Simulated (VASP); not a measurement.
# ZrHg (P4/mmm) in VASP: a series of runs

Runs on ZrHg. Level: r2SCAN. Tasks: single point.

All numbers are computed with VASP 6.6.1; they aren't measurements. Logs are shortened: lines on timing, memory, paths and dates and some standing lists are left out, and cuts for length are marked.

**1. The cell of the first run**

Symmetry: P4/mmm, No. 123, tetragonal system. Conventional cell: a = 3.061 Å, b = 3.061 Å, c = 4.242 Å, α = 90.00°, β = 90.00°, γ = 90.00°. Zr (site symmetry 4/mmm) has 8 Hg at 3.03 Å and 4 Zr at 3.06 Å within 4.0 Å. Within 4.0 Å of Hg (site symmetry 4/mmm) lie 8 Zr at 3.03 Å and 4 Hg at 3.06 Å.

**2. Single point, r2SCAN (19.87 Å³/atom)**

Input file POSCAR:

```
ZrHg
1.0
    3.0608653209      0.0000000000      0.0000000000
    0.0000000000      3.0608653209      0.0000000000
    0.0000000000      0.0000000000      4.2419203562
Zr Hg
1 1
Direct
    0.5000000000      0.5000000000      0.5000000000
    0.0000000000      0.0000000000      0.0000000000
```

Input file INCAR.step1:

```
SYSTEM = ZrHg
ALGO = Normal
EDIFF = 1E-4
ENCUT = 520
GGA = PE
ISMEAR = 0
LASPH = .True.
LCHARG = .False.
LREAL = .False.
LWAVE = .True.
NBANDS = 19
NELM = 60
PREC = Accurate
SIGMA = 0.1
```

Input file INCAR.step2:

```
SYSTEM = ZrHg
ALGO = Normal
EDIFF = 1E-6
ENCUT = 520
ISIF = 2
ISMEAR = 0
ISTART = 1
LASPH = .True.
LCHARG = .False.
LMIXTAU = .True.
LREAL = .False.
LWAVE = .False.
METAGGA = R2SCAN
NBANDS = 19
NELM = 60
PREC = Accurate
SIGMA = 0.1
```

Input file KPOINTS:

```
k-points
0
Gamma
  14 14 10
  0 0 0
```

Potentials or basis: VASP PAW PBE potentials, release 64 (Zr_sv, Hg).

Launch:

```sh
cat potpaw_PBE.64/Zr_sv/POTCAR potpaw_PBE.64/Hg/POTCAR > POTCAR
cp INCAR.step1 INCAR
mpirun -np 1 vasp_std > vasp.out
cp INCAR.step2 INCAR
mpirun -np 1 vasp_std > vasp.out
```

OUTCAR:

```text
SYSTEM = ZrHg
   EDIFF = 1E-6
   ENCUT = 520
   ISIF = 2
   ISMEAR = 0
   ISTART = 1
   LASPH = .True.
   LREAL = .False.
   METAGGA = R2SCAN
   NELM = 60
   PREC = Accurate

 ion  position               nearest neighbor table
   1  0.500  0.500  0.500-   2 3.03   2 3.03   2 3.03   2 3.03   2 3.03   2 3.03   2 3.03   2 3.03

   2  0.000  0.000  0.000-   1 3.03   1 3.03   1 3.03   1 3.03   1 3.03   1 3.03   1 3.03   1 3.03

  LATTYP: Found a simple tetragonal cell.
 ALAT       =     3.0608653209
 C/A-ratio  =     1.3858565835

  Lattice vectors:

 A1 = (   3.0608653209,   0.0000000000,   0.0000000000)
 A2 = (   0.0000000000,   3.0608653209,   0.0000000000)
 A3 = (   0.0000000000,   0.0000000000,   4.2419203562)

Analysis of symmetry for initial positions (statically):
=====================================================================
 Subroutine PRICEL returns:
 Original cell was already a primitive cell.

 Routine SETGRP: Setting up the symmetry group for a
 simple tetragonal supercell.

 Subroutine GETGRP returns: Found 16 space group operations
 (whereof 16 operations were pure point group operations)
 out of a pool of 16 trial point group operations.

The static configuration has the point symmetry D_4h.

Analysis of symmetry for dynamics (positions and initial velocities):
=====================================================================
 Subroutine PRICEL returns:
 Original cell was already a primitive cell.

 Routine SETGRP: Setting up the symmetry group for a
 simple tetragonal supercell.

 Subroutine GETGRP returns: Found 16 space group operations
 (whereof 16 operations were pure point group operations)
 out of a pool of 16 trial point group operations.

The dynamic configuration has the point symmetry D_4h.

 Subroutine INISYM returns: Found 16 space group operations
 (whereof 16 operations are pure point group operations),
 and found     1 'primitive' translations

----------------------------------------------------------------------------------------

                                     Primitive cell

  volume of cell :      39.7421

  direct lattice vectors                    reciprocal lattice vectors
     3.060865321  0.000000000  0.000000000     0.326704998  0.000000000  0.000000000
     0.000000000  3.060865321  0.000000000     0.000000000  0.326704998  0.000000000
     0.000000000  0.000000000  4.241920356     0.000000000  0.000000000  0.235742286

  length of vectors
     3.060865321  3.060865321  4.241920356     0.326704998  0.326704998  0.235742286

  position of ions in fractional coordinates (direct lattice)
     0.500000000  0.500000000  0.500000000
     0.000000000  0.000000000  0.000000000

  ion indices of the primitive-cell ions
   primitive index   ion index
                 1           1
                 2           2

----------------------------------------------------------------------------------------

 KPOINTS: k-points

Automatic generation of k-mesh.
 Grid dimensions read from file:
 generate k-points for:   14   14   10

 Generating k-lattice:

  Cartesian coordinates                     Fractional coordinates (reciprocal lattice)
     0.023336071  0.000000000  0.000000000     0.071428571  0.000000000  0.000000000
     0.000000000  0.023336071  0.000000000     0.000000000  0.071428571  0.000000000
     0.000000000  0.000000000  0.023574229     0.000000000  0.000000000  0.100000000

  Length of vectors
     0.023336071  0.023336071  0.023574229

  Shift w.r.t. Gamma in fractional coordinates (k-lattice)
     0.000000000  0.000000000  0.000000000

 Subroutine IBZKPT returns following result:
 ===========================================

 Found    216 irreducible k-points:

 Following reciprocal coordinates:
            Coordinates               Weight
  0.000000  0.000000  0.000000      1.000000
  0.071429  0.000000  0.000000      4.000000
  0.142857  0.000000  0.000000      4.000000
  0.214286  0.000000  0.000000      4.000000
  0.285714  0.000000  0.000000      4.000000
  0.357143  0.000000  0.000000      4.000000
[... 16 lines left out ...]
  0.285714  0.214286  0.000000      8.000000
  0.357143  0.214286  0.000000      8.000000
 [... further k-points ...]
   k-points           NKPTS =    216   k-points in BZ     NKDIM =    216   number of bands    NBANDS=     19
   number of dos      NEDOS =    301   number of ions     NIONS =      2
   total plane-waves  NPLWV =  18432
   dimension x,y,z NGX =    24 NGY =   24 NGZ =   32
   dimension x,y,z NGXF=    48 NGYF=   48 NGZF=   64
   ions per type =               1   1
   NGX,Y,Z   is equivalent  to a cutoff of  13.04, 13.04, 12.54 a.u.
   NGXF,Y,Z  is equivalent  to a cutoff of  26.07, 26.07, 25.08 a.u.
 SYSTEM =  ZrHg
   PREC   = accura    normal or accurate (medium, high low for compatibility)
   ISTART =      1    job   : 0-new  1-cont  2-samecut
   ICHARG =      0    charge: 1-file 2-atom 10-const
   ISPIN  =      1    spin polarized calculation?
   LNONCOLLINEAR =      F non collinear calculations
   LSORBIT =      F    spin-orbit coupling
   LASPH  =      T    aspherical Exc in radial PAW
   ENCUT  =  520.0 eV  38.22 Ry    6.18 a.u.   5.69  5.69  7.89*2*pi/ulx,y,z
   NELM   =     60;   NELMIN=  2; NELMDL=  0     # of ELM steps
   EDIFF  = 0.1E-05   stopping-criterion for ELM
   LREAL  =      F    real-space projection
   EDIFFG = 0.1E-04   stopping-criterion for IOM
   NSW    =      0    number of steps for IOM
   IBRION =     -1    ionic relax: 0-MD 1-quasi-New 2-CG
   NFREE  =      0    steps in history (QN), initial steepest desc. (CG)
   ISIF   =      2    stress and relaxation
   ISYM   =      2    0-nonsym 1-usesym 2-fastsym
   POTIM  = 0.5000    time-step for ionic-motion
   TEBEG  =    0.0;   TEEND  =   0.0 temperature during run
   PSTRESS=    0.0 pullay stress
   NELECT =      24.0000    total number of electrons
   NUPDOWN=      -1.0000    fix difference up-down
   EMIN   =  10.00;   EMAX   =-10.00  energy-range for DOS
   EFERMI =   0.00;   METHOD = LEGACY
   ISMEAR =     0;   SIGMA  =   0.10  broadening in eV -4-tet -1-fermi 0-gaus
   EFERMI_NEDOS =   21; number of points for ismear=-14 and -15
   IALGO  =     38    algorithm
   IMIX   =      4    mixing-type and parameters
     AMIX     =   0.40;   BMIX     =  1.00
     AMIX_MAG =   1.60;   BMIX_MAG =  1.00
  volume/ion in A,a.u.               =      19.87       134.10
  Fermi-wavevector in a.u.,A,eV,Ry     =   1.383763  2.614932 26.052422  1.914799
  Thomas-Fermi vector in A             =   2.508330
   LORBIT       =      0    0 simple, 1 ext, 2 COOP (PROOUT), +10 PAW based schemes
   METAGGA = R2SCAN    functional components
   LHFCALC =     F    Hartree Fock is set to
   AEXX    =    0.0000 exact exchange contribution
   IVDW    =     0    specifies the selected vdW correction
   LEPSILON=     F    determine dielectric tensor
   LRPA    =     F    only Hartree local field effects (RPA)
 non-spin polarized calculation
 Gauss-broadening in eV      SIGMA  =   0.10
  energy-cutoff  :      520.00
  volume of cell :       39.74
 maximum number of plane-waves:      1096
 NGX is ok and might be reduce to    24
   NGX = 11   NGY = 11   NGZ = 15

 number of electron      24.0000002 magnetization

 Free energy of the ion-electron system (eV)
  ---------------------------------------------------
  ext. energy  EPLUGINS =         0.00000000
  ---------------------------------------------------
  free energy    TOTEN  =       -72.51447324 eV

  energy without entropy =      -72.50653998  energy(sigma->0) =      -72.51050661

 E-fermi :   7.6704     XC(G=0): -12.8256

 val. band max:        7.6646272560   @ k =   0.2857   0.0000   0.0000
 cond. band min:       7.6740221733   @ k =   0.4286   0.0714   0.5000
 fundamental gap:      0.0093949173
 Fermi energy:         7.6704386005

 k-point     1 :       0.0000    0.0000    0.0000
  band No.  band energies     occupation
      1     -42.9243      2.00000
      2     -20.4421      2.00000
      3     -19.8047      2.00000
      4     -19.8047      2.00000
      5      -2.0367      2.00000
      6      -1.3892      2.00000
[... 11 lines left out ...]
     18      16.4800      0.00000
     19      16.8986      0.00000

 k-point     2 :       0.0714    0.0000    0.0000
  band No.  band energies     occupation
      1     -42.9199      2.00000
      2     -20.4377      2.00000
      3     -19.8492      2.00000
      4     -19.8012      2.00000
      5      -1.9284      2.00000
      6      -1.3404      2.00000
[... 11 lines left out ...]
     18      16.7930      0.00000
     19      17.4003      0.00000

 k-point     3 :       0.1429    0.0000    0.0000
  band No.  band energies     occupation
      1     -42.9078      2.00000
      2     -20.4253      2.00000
      3     -19.9723      2.00000
      4     -19.7912      2.00000
      5      -1.6587      2.00000
      6      -1.1532      2.00000
[... 11 lines left out ...]
     18      17.5716      0.00000
     19      17.5802      0.00000

 k-point     4 :       0.2143    0.0000    0.0000
  band No.  band energies     occupation
      1     -42.8901      2.00000
      2     -20.4075      2.00000
      3     -20.1462      2.00000
      4     -19.7769      2.00000
      5      -1.4196      2.00000
      6      -0.6940      2.00000
[... 11 lines left out ...]
     18      17.4401      0.00000
     19      18.6160      0.00000

 k-point     5 :       0.2857    0.0000    0.0000
  band No.  band energies     occupation
      1     -42.8704      2.00000
      2     -20.3875      2.00000
      3     -20.3340      2.00000
      4     -19.7608      2.00000
      5      -1.2723      2.00000
      6      -0.4123      2.00000
[... 11 lines left out ...]
     18      17.0853      0.00000
     19      19.8386      0.00000
[... 334 lines left out ...]
      2     -20.6258      2.00000
      3     -20.3328      2.00000
      4     -19.8872      2.00000
      5      -0.7219      2.00000
      6      -0.7110      2.00000
[... 11 lines left out ...]
     18      18.6193      0.00000
     19      18.6982      0.00000

 k-point    22 :       0.2143    0.2143    0.0000
  band No.  band energies     occupation
      1     -42.8565      2.00000
      2     -20.3705      2.00000
      3     -20.1245      2.00000
      4     -20.0921      2.00000
      5      -0.6351      2.00000
      6      -0.5917      2.00000
[... 11 lines left out ...]
     18      15.1122      0.00000
     19      18.6378      0.00000

 k-point    23 :       0.2857    0.2143    0.0000
  band No.  band energies     occupation
      1     -42.8372      2.00000
      2     -20.3492      2.00000
      3     -20.2923      2.00000
      4     -20.0852      2.00000
      5      -0.6035      2.00000
      6      -0.4925      2.00000
[... 11 lines left out ...]
     18      15.8161      0.00000
     19      18.6230      0.00000

 k-point    24 :       0.3571    0.2143    0.0000
  band No.  band energies     occupation
      1     -42.8196      2.00000
      2     -20.4521      2.00000
      3     -20.3299      2.00000
      4     -20.0663      2.00000
      5      -0.6376      2.00000
      6      -0.6326      2.00000
[... 11 lines left out ...]
     18      16.5395      0.00000
     19      18.4868      0.00000

 [... further k-points ...]

------------------------ aborting loop because EDIFF is reached ----------------------------------------

  FORCE on cell =-STRESS in cart. coord.  units (eV):
  Direction    XX          YY          ZZ          XY          YZ          ZX
  --------------------------------------------------------------------------------------
  -------------------------------------------------------------------------------------
  Total        2.0897711      2.0897711      2.0544555      0.0000000      0.0000000      0.0000000
  in kB       84.2477594     84.2477594     82.8240306      0.0000000      0.0000000      0.0000000
  external PRESSURE =      83.7731831 kB  Pullay stress =       0.0000000 kB

 VOLUME and BASIS-vectors are now :
 -----------------------------------------------------------------------------
  energy-cutoff  :      520.00
  volume of cell :       39.74
      direct lattice vectors                 reciprocal lattice vectors
     3.060865321  0.000000000  0.000000000     0.326704998  0.000000000  0.000000000
     0.000000000  3.060865321  0.000000000     0.000000000  0.326704998  0.000000000
     0.000000000  0.000000000  4.241920356     0.000000000  0.000000000  0.235742286

 POSITION                                       TOTAL-FORCE (eV/Angst)
 -----------------------------------------------------------------------------------
      1.53043      1.53043      2.12096         0.000000      0.000000      0.000000
      0.00000      0.00000      0.00000         0.000000      0.000000      0.000000
 -----------------------------------------------------------------------------------
    total drift:                                0.000000      0.000000     -0.000000

  FREE ENERGIE OF THE ION-ELECTRON SYSTEM (eV)
  ---------------------------------------------------
  free  energy   TOTEN  =       -72.5144732413 eV

  energy  without entropy=      -72.5065399796  energy(sigma->0) =      -72.51050661
```

Wall time 5.5 min (1 thread of Intel Xeon 8259CL, shared host); peak memory 0.29 GiB.

What came out:

```yaml
Free_energy: -72.5145 eV
Pressure: 8.4 GPa
Band_gap_on_the_k_mesh: zero (bands 12 and 13 overlap by 1.52 eV)
```

Levels at points of the mesh, in eV from the Fermi level:
```tsv
k point	band 10	band 11	band 12	band 13	band 14	band 15
(0.00, 0.00, 0.00)	-7.12	-1.08	-0.70	1.20	3.77	3.77
(0.50, 0.00, 0.00)	-3.95	-3.79	-1.77	-0.67	2.17	3.58
(0.50, 0.50, 0.00)	-2.97	0.56	0.56	1.76	1.76	2.38
(0.00, 0.00, 0.50)	-6.90	-4.89	-1.43	1.17	2.34	2.34
(0.50, 0.00, 0.50)	-4.45	-1.59	-0.57	-0.19	2.92	3.45
(0.50, 0.50, 0.50)	-3.08	-2.32	-2.32	0.31	3.13	6.54
```

Caveat: the cell stands under pressure; the PAW data sets were made with another functional, which shifts forces and pressure a little; spin-orbit coupling is left out, which moves the levels of the heavy elements.

**3. Single point, r2SCAN (20.51 Å³/atom)**

This run uses another cell than the first one, of 20.51 Å³/atom.

Input file POSCAR:

```
ZrHg
1.0
    3.0986096113      0.0000000000      0.0000000000
    0.0000000000      3.0986096113      0.0000000000
    0.0000000000      0.0000000000      4.2713101273
Zr Hg
1 1
Direct
    0.5000000000      0.5000000000      0.5000000000
    0.0000000000      0.0000000000      0.0000000000
```

Input file INCAR.step1:

```
  PREC = Accurate
  ENCUT = 520
  ISMEAR = 0
  SIGMA = 0.1
  LREAL = False
  LASPH = True
  NELM = 100
  NBANDS = 19
  GGA = PE
  ALGO = Normal
  EDIFF = 1E-4
  LWAVE = True
  LCHARG = False
```

Input file INCAR.step2:

```
  PREC = Accurate
  ENCUT = 520
  EDIFF = 1E-6
  ISMEAR = 0
  SIGMA = 0.1
  LREAL = False
  LASPH = True
  NELM = 100
  ALGO = Normal
  ISIF = 2
  LWAVE = False
  LCHARG = False
  METAGGA = R2SCAN
  LMIXTAU = True
  NBANDS = 19
  ISTART = 1
```

Input file KPOINTS:

```
regular mesh
0
Gamma
  14 14 10
```

Potentials or basis: VASP PAW PBE potentials, release 64 (Zr_sv, Hg).

Launch:

```sh
cat potpaw_PBE.64/Zr_sv/POTCAR potpaw_PBE.64/Hg/POTCAR > POTCAR
cp INCAR.step1 INCAR
mpirun -np 1 vasp_std > vasp.out
cp INCAR.step2 INCAR
mpirun -np 1 vasp_std > vasp.out
```

It took 5.4 min on 1 thread of Intel Xeon 8259CL, shared host; peak memory 0.3 GiB.

It converged, with:

```
Free energy            : -72.5638 eV
Pressure               : 4.0 GPa
Band gap on the k mesh : zero (bands 12 and 13 overlap by 1.44 eV)
```

Stress tensor (GPa, compression positive):
```
4.08 0.00 0.00
0.00 4.08 0.00
0.00 0.00 3.97
```

Levels at points of the mesh, in eV from the Fermi level:
```csv
k point,band 8,band 9,band 10,band 11,band 12,band 13,band 14,band 15,band 16,band 17
"(0.00, 0.00, 0.00)",-7.51,-7.51,-7.05,-1.02,-0.67,1.21,3.63,3.63,4.89,8.59
"(0.50, 0.00, 0.00)",-7.63,-7.34,-3.84,-3.83,-1.65,-0.61,2.12,3.46,6.55,7.42
"(0.50, 0.50, 0.00)",-8.01,-6.40,-2.96,0.54,0.54,1.70,1.70,2.26,4.76,6.25
"(0.00, 0.00, 0.50)",-7.42,-7.04,-6.80,-4.80,-1.34,1.22,2.27,2.27,4.80,12.40
"(0.50, 0.00, 0.50)",-7.49,-7.46,-4.43,-1.51,-0.55,-0.23,2.84,3.33,3.72,5.29
"(0.50, 0.50, 0.50)",-7.27,-6.40,-2.92,-2.21,-2.21,0.17,3.05,6.26,7.26,7.26
```

Caveat: the cell stands under pressure; the PAW data sets were made with another functional, which shifts forces and pressure a little; spin-orbit coupling is left out, which moves the levels of the heavy elements.

**4. Single point, r2SCAN**

This run uses another cell than the first one, of 21.14 Å³/atom.

Input file POSCAR:

```
ZrHg
1.0
    3.1351749305      0.0000000000      0.0000000000
    0.0000000000      3.1351749305      0.0000000000
    0.0000000000      0.0000000000      4.3012981064
Zr Hg
1 1
Direct
    0.5000000000      0.5000000000      0.5000000000
    0.0000000000      0.0000000000      0.0000000000
```

Input file INCAR.step1:

```
SYSTEM = ZrHg
PREC     = Accurate       ! precision mode
ENCUT    = 520            ! plane-wave cutoff, eV
ISMEAR   = 0              ! smearing method
SIGMA    = 0.1            ! smearing width, eV
LREAL    = .False.        ! projectors in reciprocal space
LASPH    = .True.         ! aspherical terms in the spheres
NELM     = 80             ! most SCF steps
NBANDS   = 19             ! bands
GGA      = PE             ! functional
ALGO     = Normal         ! electronic algorithm
EDIFF    = 1E-4           ! SCF threshold, eV
LWAVE    = .True.         ! write WAVECAR
LCHARG   = .False.        ! write CHGCAR
```

Input file INCAR.step2:

```
SYSTEM = ZrHg
PREC     = Accurate       ! precision mode
ENCUT    = 520            ! plane-wave cutoff, eV
EDIFF    = 1E-7           ! SCF threshold, eV
ISMEAR   = 0              ! smearing method
SIGMA    = 0.1            ! smearing width, eV
LREAL    = .False.        ! projectors in reciprocal space
LASPH    = .True.         ! aspherical terms in the spheres
NELM     = 80             ! most SCF steps
ALGO     = Normal         ! electronic algorithm
ISIF     = 2              ! what is computed and relaxed
LWAVE    = .False.        ! write WAVECAR
LCHARG   = .False.        ! write CHGCAR
METAGGA  = R2SCAN         ! meta-GGA
LMIXTAU  = .True.       
NBANDS   = 19             ! bands
ISTART   = 1
```

Input file KPOINTS:

```
regular mesh
0
Gamma
  14 14 10
  0 0 0
```

Launch:

```sh
cat potpaw_PBE.64/Zr_sv/POTCAR potpaw_PBE.64/Hg/POTCAR > POTCAR
cp INCAR.step1 INCAR
mpirun -np 1 vasp_std > vasp.out
cp INCAR.step2 INCAR
mpirun -np 1 vasp_std > vasp.out
```

It took 6.8 min on 1 thread of Intel Xeon 8259CL, shared host; peak memory 0.3 GiB.

The run converged. Its results:

```
Free energy            : -72.5815 eV
Pressure               : 0.4 GPa
Band gap on the k mesh : zero (bands 12 and 13 overlap by 1.37 eV)
```

Stress tensor (GPa, compression positive):
```
0.41 0.00 0.00
0.00 0.41 0.00
0.00 0.00 0.33
```

Levels at points of the mesh, in eV from the Fermi level:
```
           k point  band 8  band 9  band 10  band 11  band 12  band 13  band 14  band 15  band 16  band 17
(0.00, 0.00, 0.00)   -7.42   -7.42    -7.00    -0.96    -0.65     1.22     3.50     3.50     4.71     8.38
(0.50, 0.00, 0.00)   -7.53   -7.26    -3.87    -3.74    -1.53    -0.55     2.07     3.34     6.30     7.25
(0.50, 0.50, 0.00)   -7.87   -6.38    -2.95     0.52     0.52     1.65     1.65     2.15     4.56     5.99
(0.00, 0.00, 0.50)   -7.34   -6.98    -6.69    -4.71    -1.26     1.25     2.20     2.20     4.62    12.24
(0.50, 0.00, 0.50)   -7.38   -7.37    -4.41    -1.44    -0.54    -0.27     2.76     3.22     3.58     5.10
(0.50, 0.50, 0.50)   -7.18   -6.38    -2.77    -2.10    -2.10     0.04     2.98     6.00     6.97     6.97
```

Caveat: the PAW data sets were made with another functional, which shifts forces and pressure a little; spin-orbit coupling is left out, which moves the levels of the heavy elements.

(Continued in part 2 of 2.)
